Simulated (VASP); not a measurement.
# SrIr2 (Fd-3m) in VASP: notebook, part 3 of 3

VASP 6.6.1.

### Step 5. Single point, r2SCAN (17.29 Å³/atom)

This run uses another cell than the first one, of 17.29 Å³/atom.

Input file POSCAR:

```
SrIr2
1.0
    0.0000000000      3.7292534008      3.7292534008
    3.7292534008      0.0000000000      3.7292534008
    3.7292534008      3.7292534008      0.0000000000
Sr Ir
2 4
Direct
    0.0000000000      0.0000000000      0.0000000000
    0.2500000000      0.2500000000      0.2500000000
    0.6250000000      0.6250000000      0.6250000000
    0.1250000000      0.6250000000      0.6250000000
    0.6250000000      0.6250000000      0.1250000000
    0.6250000000      0.1250000000      0.6250000000
```

Input file INCAR.step1:

```
SYSTEM = SrIr2
PREC = Accurate
ENCUT = 620
ISMEAR = 0
SIGMA = 0.1
LREAL = .FALSE.
LASPH = .TRUE.
NELM = 120
NBANDS = 53
GGA = PE
ALGO = Normal
EDIFF = 1E-5
LWAVE = .TRUE.
LCHARG = .FALSE.
GGA_COMPAT = .FALSE.
```

Input file INCAR.step2:

```
SYSTEM = SrIr2
PREC = Accurate
ENCUT = 620
EDIFF = 1E-6
ISMEAR = 0
SIGMA = 0.1
LREAL = .FALSE.
LASPH = .TRUE.
NELM = 120
ALGO = Normal
ISIF = 2
LWAVE = .FALSE.
LCHARG = .TRUE.
METAGGA = R2SCAN
LMIXTAU = .TRUE.
LELF = .TRUE.
LVHAR = .TRUE.
NBANDS = 53
ISTART = 1
GGA_COMPAT = .FALSE.
```

Input file KPOINTS:

```
regular mesh
0
G
  8 8 8
  0 0 0
```

Potentials or basis: VASP PAW PBE potentials, release 64 (Sr_sv, Ir_sv_GW).

Run with:

```sh
$ cat potpaw_PBE.64/Sr_sv/POTCAR potpaw_PBE.64/Ir_sv_GW/POTCAR > POTCAR
$ cp INCAR.step1 INCAR
$ mpirun -np 1 vasp_std > vasp.out
$ cp INCAR.step2 INCAR
$ mpirun -np 1 vasp_std > vasp.out
```

OUTCAR:

```text
SYSTEM = SrIr2
   PREC = Accurate
   ENCUT = 620
   EDIFF = 1E-6
   ISMEAR = 0
   LREAL = .FALSE.
   LASPH = .TRUE.
   NELM = 120
   ISIF = 2
   METAGGA = R2SCAN
   ISTART = 1

 ion  position               nearest neighbor table
   1  0.000  0.000  0.000-   3 3.09   5 3.09   6 3.09   3 3.09   4 3.09   5 3.09   3 3.09   4 3.09
                             6 3.09   4 3.09   5 3.09   6 3.09   2 3.23   2 3.23   2 3.23   2 3.23
   2  0.250  0.250  0.250-   3 3.09   3 3.09   4 3.09   5 3.09   3 3.09   5 3.09   6 3.09   6 3.09
                             4 3.09   4 3.09   6 3.09   5 3.09   1 3.23   1 3.23   1 3.23   1 3.23
   3  0.625  0.625  0.625-   4 2.64   5 2.64   6 2.64   5 2.64   6 2.64   4 2.64   1 3.09   2 3.09
                             1 3.09   2 3.09   1 3.09   2 3.09
   4  0.125  0.625  0.625-   3 2.64   5 2.64   6 2.64   3 2.64   5 2.64   6 2.64   2 3.09   1 3.09
                             2 3.09   1 3.09   1 3.09   2 3.09
   5  0.625  0.625  0.125-   3 2.64   3 2.64   4 2.64   6 2.64   6 2.64   4 2.64   1 3.09   2 3.09
                             1 3.09   2 3.09   1 3.09   2 3.09
   6  0.625  0.125  0.625-   3 2.64   5 2.64   3 2.64   4 2.64   5 2.64   4 2.64   1 3.09   2 3.09
                             2 3.09   1 3.09   1 3.09   2 3.09

  LATTYP: Found a face centered cubic cell.
 ALAT       =     7.4585068016

  Lattice vectors:

 A1 = (   0.0000000000,   3.7292534008,   3.7292534008)
 A2 = (   3.7292534008,   0.0000000000,   3.7292534008)
 A3 = (   3.7292534008,   3.7292534008,   0.0000000000)

Analysis of symmetry for initial positions (statically):
=====================================================================
 Subroutine PRICEL returns:
 Original cell was already a primitive cell.

 Routine SETGRP: Setting up the symmetry group for a
 face centered cubic supercell.

 Subroutine GETGRP returns: Found 48 space group operations
 (whereof 24 operations were pure point group operations)
 out of a pool of 48 trial point group operations.

The static configuration has the point symmetry T_d .
 The point group associated with its full space group is O_h .

Analysis of symmetry for dynamics (positions and initial velocities):
=====================================================================
 Subroutine PRICEL returns:
 Original cell was already a primitive cell.

 Routine SETGRP: Setting up the symmetry group for a
 face centered cubic supercell.

 Subroutine GETGRP returns: Found 48 space group operations
 (whereof 24 operations were pure point group operations)
 out of a pool of 48 trial point group operations.

The dynamic configuration has the point symmetry T_d .
 The point group associated with its full space group is O_h .

 Subroutine INISYM returns: Found 48 space group operations
 (whereof 24 operations are pure point group operations),
 and found     1 'primitive' translations

----------------------------------------------------------------------------------------

                                     Primitive cell

  volume of cell :     103.7279

  direct lattice vectors                    reciprocal lattice vectors
     0.000000000  3.729253401  3.729253401    -0.134075094  0.134075094  0.134075094
     3.729253401  0.000000000  3.729253401     0.134075094 -0.134075094  0.134075094
     3.729253401  3.729253401  0.000000000     0.134075094  0.134075094 -0.134075094

  length of vectors
     5.273960737  5.273960737  5.273960737     0.232224875  0.232224875  0.232224875

[... 67 lines left out ...]
  0.500000  0.250000  0.125000     48.000000
 -0.375000  0.250000  0.125000     24.000000
 [... further k-points ...]
   k-points           NKPTS =     29   k-points in BZ     NKDIM =     29   number of bands    NBANDS=     53
   number of dos      NEDOS =    301   number of ions     NIONS =      6
   total plane-waves  NPLWV = 110592
   dimension x,y,z NGX =    48 NGY =   48 NGZ =   48
   dimension x,y,z NGXF=    96 NGYF=   96 NGZF=   96
   ions per type =               2   4
   NGX,Y,Z   is equivalent  to a cutoff of  15.13, 15.13, 15.13 a.u.
   NGXF,Y,Z  is equivalent  to a cutoff of  30.26, 30.26, 30.26 a.u.
 SYSTEM =  SrIr2
   PREC   = accura    normal or accurate (medium, high low for compatibility)
   ISTART =      1    job   : 0-new  1-cont  2-samecut
   ICHARG =      0    charge: 1-file 2-atom 10-const
   ISPIN  =      1    spin polarized calculation?
   LNONCOLLINEAR =      F non collinear calculations
   LSORBIT =      F    spin-orbit coupling
   LASPH  =      T    aspherical Exc in radial PAW
   ENCUT  =  620.0 eV  45.57 Ry    6.75 a.u.  10.71 10.71 10.71*2*pi/ulx,y,z
   NELM   =    120;   NELMIN=  2; NELMDL=  0     # of ELM steps
   EDIFF  = 0.1E-05   stopping-criterion for ELM
   LREAL  =      F    real-space projection
   EDIFFG = 0.1E-04   stopping-criterion for IOM
   NSW    =      0    number of steps for IOM
   IBRION =     -1    ionic relax: 0-MD 1-quasi-New 2-CG
   NFREE  =      0    steps in history (QN), initial steepest desc. (CG)
   ISIF   =      2    stress and relaxation
   ISYM   =      2    0-nonsym 1-usesym 2-fastsym
   POTIM  = 0.5000    time-step for ionic-motion
   TEBEG  =    0.0;   TEEND  =   0.0 temperature during run
   PSTRESS=    0.0 pullay stress
   NELECT =      88.0000    total number of electrons
   NUPDOWN=      -1.0000    fix difference up-down
   EMIN   =  10.00;   EMAX   =-10.00  energy-range for DOS
   EFERMI =   0.00;   METHOD = LEGACY
   ISMEAR =     0;   SIGMA  =   0.10  broadening in eV -4-tet -1-fermi 0-gaus
   EFERMI_NEDOS =   21; number of points for ismear=-14 and -15
   IALGO  =     38    algorithm
   IMIX   =      4    mixing-type and parameters
     AMIX     =   0.40;   BMIX     =  1.00
     AMIX_MAG =   1.60;   BMIX_MAG =  1.00
  volume/ion in A,a.u.               =      17.29       116.67
  Fermi-wavevector in a.u.,A,eV,Ry     =   1.549782  2.928663 32.678785  2.401823
  Thomas-Fermi vector in A             =   2.654539
   LORBIT       =      0    0 simple, 1 ext, 2 COOP (PROOUT), +10 PAW based schemes
   METAGGA = R2SCAN    functional components
   LHFCALC =     F    Hartree Fock is set to
   AEXX    =    0.0000 exact exchange contribution
   IVDW    =     0    specifies the selected vdW correction
   LEPSILON=     F    determine dielectric tensor
   LRPA    =     F    only Hartree local field effects (RPA)
 non-spin polarized calculation
 Gauss-broadening in eV      SIGMA  =   0.10
  energy-cutoff  :      620.00
  volume of cell :      103.73
 maximum number of plane-waves:      3695
 NGX is ok and might be reduce to    48
   NGX = 21   NGY = 21   NGZ = 21

 number of electron      88.0000000 magnetization

 Free energy of the ion-electron system (eV)
  ---------------------------------------------------
  ext. energy  EPLUGINS =         0.00000000
  ---------------------------------------------------
  free energy    TOTEN  =      -243.17018030 eV

  energy without entropy =     -243.14240841  energy(sigma->0) =     -243.15629436

 E-fermi :   8.3545     XC(G=0): -13.6324

 val. band max:        8.3308809067   @ k =  -0.3750   0.3750   0.0000
 cond. band min:       8.3676014426   @ k =   0.5000   0.0000   0.0000
 fundamental gap:      0.0367205358
 Fermi energy:         8.3545144596

 k-point     1 :       0.0000    0.0000    0.0000
  band No.  band energies     occupation
      1     -85.4463      2.00000
      2     -85.3715      2.00000
      3     -85.3715      2.00000
      4     -85.3715      2.00000
      5     -42.5524      2.00000
      6     -41.9321      2.00000
[... 1333 lines left out ...]
     52      13.0061      0.00000
     53      13.8917      0.00000

 [... further k-points ...]

------------------------ aborting loop because EDIFF is reached ----------------------------------------

  FORCE on cell =-STRESS in cart. coord.  units (eV):
  Direction    XX          YY          ZZ          XY          YZ          ZX
  --------------------------------------------------------------------------------------
  -------------------------------------------------------------------------------------
  Total       12.3430416     12.3430416     12.3430416      0.0000000      0.0000000      0.0000000
  in kB      190.6501250    190.6501250    190.6501250      0.0000000      0.0000000      0.0000000
  external PRESSURE =     190.6501250 kB  Pullay stress =       0.0000000 kB

 VOLUME and BASIS-vectors are now :
 -----------------------------------------------------------------------------
  energy-cutoff  :      620.00
  volume of cell :      103.73
      direct lattice vectors                 reciprocal lattice vectors
     0.000000000  3.729253401  3.729253401    -0.134075094  0.134075094  0.134075094
     3.729253401  0.000000000  3.729253401     0.134075094 -0.134075094  0.134075094
     3.729253401  3.729253401  0.000000000     0.134075094  0.134075094 -0.134075094

 POSITION                                       TOTAL-FORCE (eV/Angst)
 -----------------------------------------------------------------------------------
      0.00000      0.00000      0.00000         0.000000      0.000000      0.000000
      1.86463      1.86463      1.86463        -0.000000     -0.000000      0.000000
      4.66157      4.66157      4.66157        -0.000000      0.000000     -0.000000
      4.66157      2.79694      2.79694        -0.000000      0.000000     -0.000000
      2.79694      2.79694      4.66157        -0.000000      0.000000     -0.000000
      2.79694      4.66157      2.79694        -0.000000      0.000000     -0.000000
 -----------------------------------------------------------------------------------
    total drift:                                0.000000      0.000000     -0.000000

  FREE ENERGIE OF THE ION-ELECTRON SYSTEM (eV)
  ---------------------------------------------------
  free  energy   TOTEN  =      -243.1701802983 eV

  energy  without entropy=     -243.1424084121  energy(sigma->0) =     -243.15629436
```

Run time: 16 min. Hardware: 1 thread of Intel Xeon Platinum 8259CL at 2.50GHz (Skylake/Cascade Lake), shared host; peak memory 0.47 GiB.

What came out:

```yaml
Free_energy: -243.1702 eV
Pressure: 19.1 GPa
Band_gap_on_the_k_mesh: zero (bands 44 and 45 overlap by 1.06 eV)
```

Caveat: the cell stands under pressure; the PAW data sets were made with another functional, which shifts forces and pressure a little; spin-orbit coupling is left out, which moves the levels of the heavy elements.

### Step 6. Relaxation of cell and atoms, r2SCAN

This run uses another cell than the first one, of 19.00 Å³/atom.

Edit POSCAR of step 5 so:

```diff
@@ -2,5 +2,5 @@
 1.0
-    0.0000000000      3.7292534008      3.7292534008
-    3.7292534008      0.0000000000      3.7292534008
-    3.7292534008      3.7292534008      0.0000000000
+    0.0000000000      3.8483517747      3.8483517747
+    3.8483517747      0.0000000000      3.8483517747
+    3.8483517747      3.8483517747      0.0000000000
 Sr Ir
```

Input file INCAR.step1:

```
  PREC = Accurate
  ENCUT = 600
  ISMEAR = -1
  SIGMA = 0.15
  LREAL = F
  LASPH = T
  NELM = 80
  GGA = PE
  ALGO = Normal
  EDIFF = 1E-4
  LWAVE = T
  LCHARG = F
```

Input file INCAR.step2:

```
  PREC = Accurate
  ENCUT = 600
  EDIFF = 1E-6
  ISMEAR = -1
  SIGMA = 0.15
  LREAL = F
  LASPH = T
  NELM = 80
  ALGO = Normal
  ISIF = 3
  LWAVE = F
  LCHARG = F
  METAGGA = R2SCAN
  LMIXTAU = T
  IBRION = 2
  NSW = 80
  EDIFFG = -0.001
  ISTART = 1
```

Input file KPOINTS:

```
regular mesh
0
Gamma
  8 8 8
```

Potentials or basis: VASP PAW PBE potentials, release 64 (Sr_sv, Ir).

Run with:

```sh
$ cat potpaw_PBE.64/Sr_sv/POTCAR potpaw_PBE.64/Ir/POTCAR > POTCAR
$ cp INCAR.step1 INCAR
$ mpirun -np 1 vasp_std > vasp.out
$ cp INCAR.step2 INCAR
$ mpirun -np 1 vasp_std > vasp.out
```

Wall time 46 min (1 thread of Oxide Virtual Turin-like, shared host); peak memory 0.4 GiB.

The run converged. Its results:

| Quantity | Value |
| --- | --- |
| Free energy | -241.9215 eV |
| Relaxed volume | 19.15 Å³/atom |
| Relaxed cell | a = 5.457 Å, b = 5.457 Å, c = 5.457 Å, α = 60.00°, β = 60.00°, γ = 60.00° |
| Space group after relaxing (to 0.1 Å) | Fd-3m (No. 227) |
| Energy gained by relaxing | 0.6 meV/atom |
| Ionic steps | 4 |
| Pressure after relaxing | 0.0 GPa |
| Band gap on the k mesh | zero (bands 28 and 29 overlap by 1.19 eV) |

Step by step:
| step | energy change (eV) | largest force (eV/Å) | pressure (GPa) | volume (Å³) |
| --- | --- | --- | --- | --- |
| 1 | 0.0000 | 0.0000 | 1.26 | 113.99 |
| 2 | 0.0075 | 0.0000 | -2.12 | 116.47 |
| 3 | -0.0034 | 0.0000 | 0.01 | 114.86 |
| 4 | -0.0034 | 0.0000 | 0.00 | 114.88 |

Final structure:
```xyz
6
Lattice="0.0000 3.8584 3.8584 3.8584 0.0000 3.8584 3.8584 3.8584 0.0000" Properties=species:S:1:pos:R:3 pbc="T T T"
Sr    3.8584    3.8584    0.0000
Sr    1.9292    1.9292    1.9292
Ir    4.8230    4.8230    4.8230
Ir    4.8230    2.8938    2.8938
Ir    2.8938    2.8938    4.8230
Ir    2.8938    4.8230    2.8938
```

Levels at points of the mesh, in eV from the Fermi level:
```tsv
k point	band 26	band 27	band 28	band 29	band 30	band 31
(0.00, 0.00, 0.00)	-0.22	1.00	1.00	1.28	1.44	1.44
(0.50, 0.00, 0.00)	-0.48	-0.45	-0.01	-0.01	1.99	2.36
(0.50, 0.50, 0.00)	-1.71	-0.34	-0.34	-0.18	-0.18	2.06
```

Caveat: the PAW data sets were made with another functional, which shifts forces and pressure a little; spin-orbit coupling is left out, which moves the levels of the heavy elements.

### Step 7. The runs side by side

| task | potentials or basis | cell | cutoff (eV) | smearing | gap on the mesh (eV) | pressure (GPa) |
| --- | --- | --- | --- | --- | --- | --- |
| single point | VASP PAW PBE potentials, release 64 (Sr_sv, Ir) | a = 5.496 Å, angles 60.0°, 6 atoms | 520 | gaussian 0.1 eV | none | -3.7 |
| single point | VASP PAW PBE potentials, release 64 (Sr_sv, Ir) | a = 5.549 Å, angles 60.0°, 6 atoms | 520 | gaussian 0.1 eV | none | -7.5 |
| single point | VASP PAW PBE potentials, release 64 (Sr_sv, Ir) | a = 5.618 Å, angles 60.0°, 6 atoms | 520 | gaussian 0.1 eV | none | -11.7 |
| single point | VASP PAW PBE potentials, release 64 (Sr_sv, Ir_sv_GW) | a = 5.274 Å, angles 60.0°, 6 atoms | 620 | gaussian 0.1 eV | none | 19.1 |
| relaxation of cell and atoms | VASP PAW PBE potentials, release 64 (Sr_sv, Ir) | relaxed from a = 5.442 Å, angles 60.0°, 6 atoms | 600 | fermi-dirac 0.15 eV | none | 0.0 |

Alike in all rows: level r2SCAN; no spin polarisation; k mesh 8 × 8 × 8.

Caveats: the PAW data sets were made with another functional, which shifts forces and pressure a little; spin-orbit coupling is left out, which moves the levels of the heavy elements; the cell stands under tension (at least some runs); the cell stands under pressure (at least some runs).

Total energies depend on the potentials used, so only differences within one code and one set of settings carry meaning.

The gap in the log of VASP goes by the Fermi energy; the results here count the filled bands.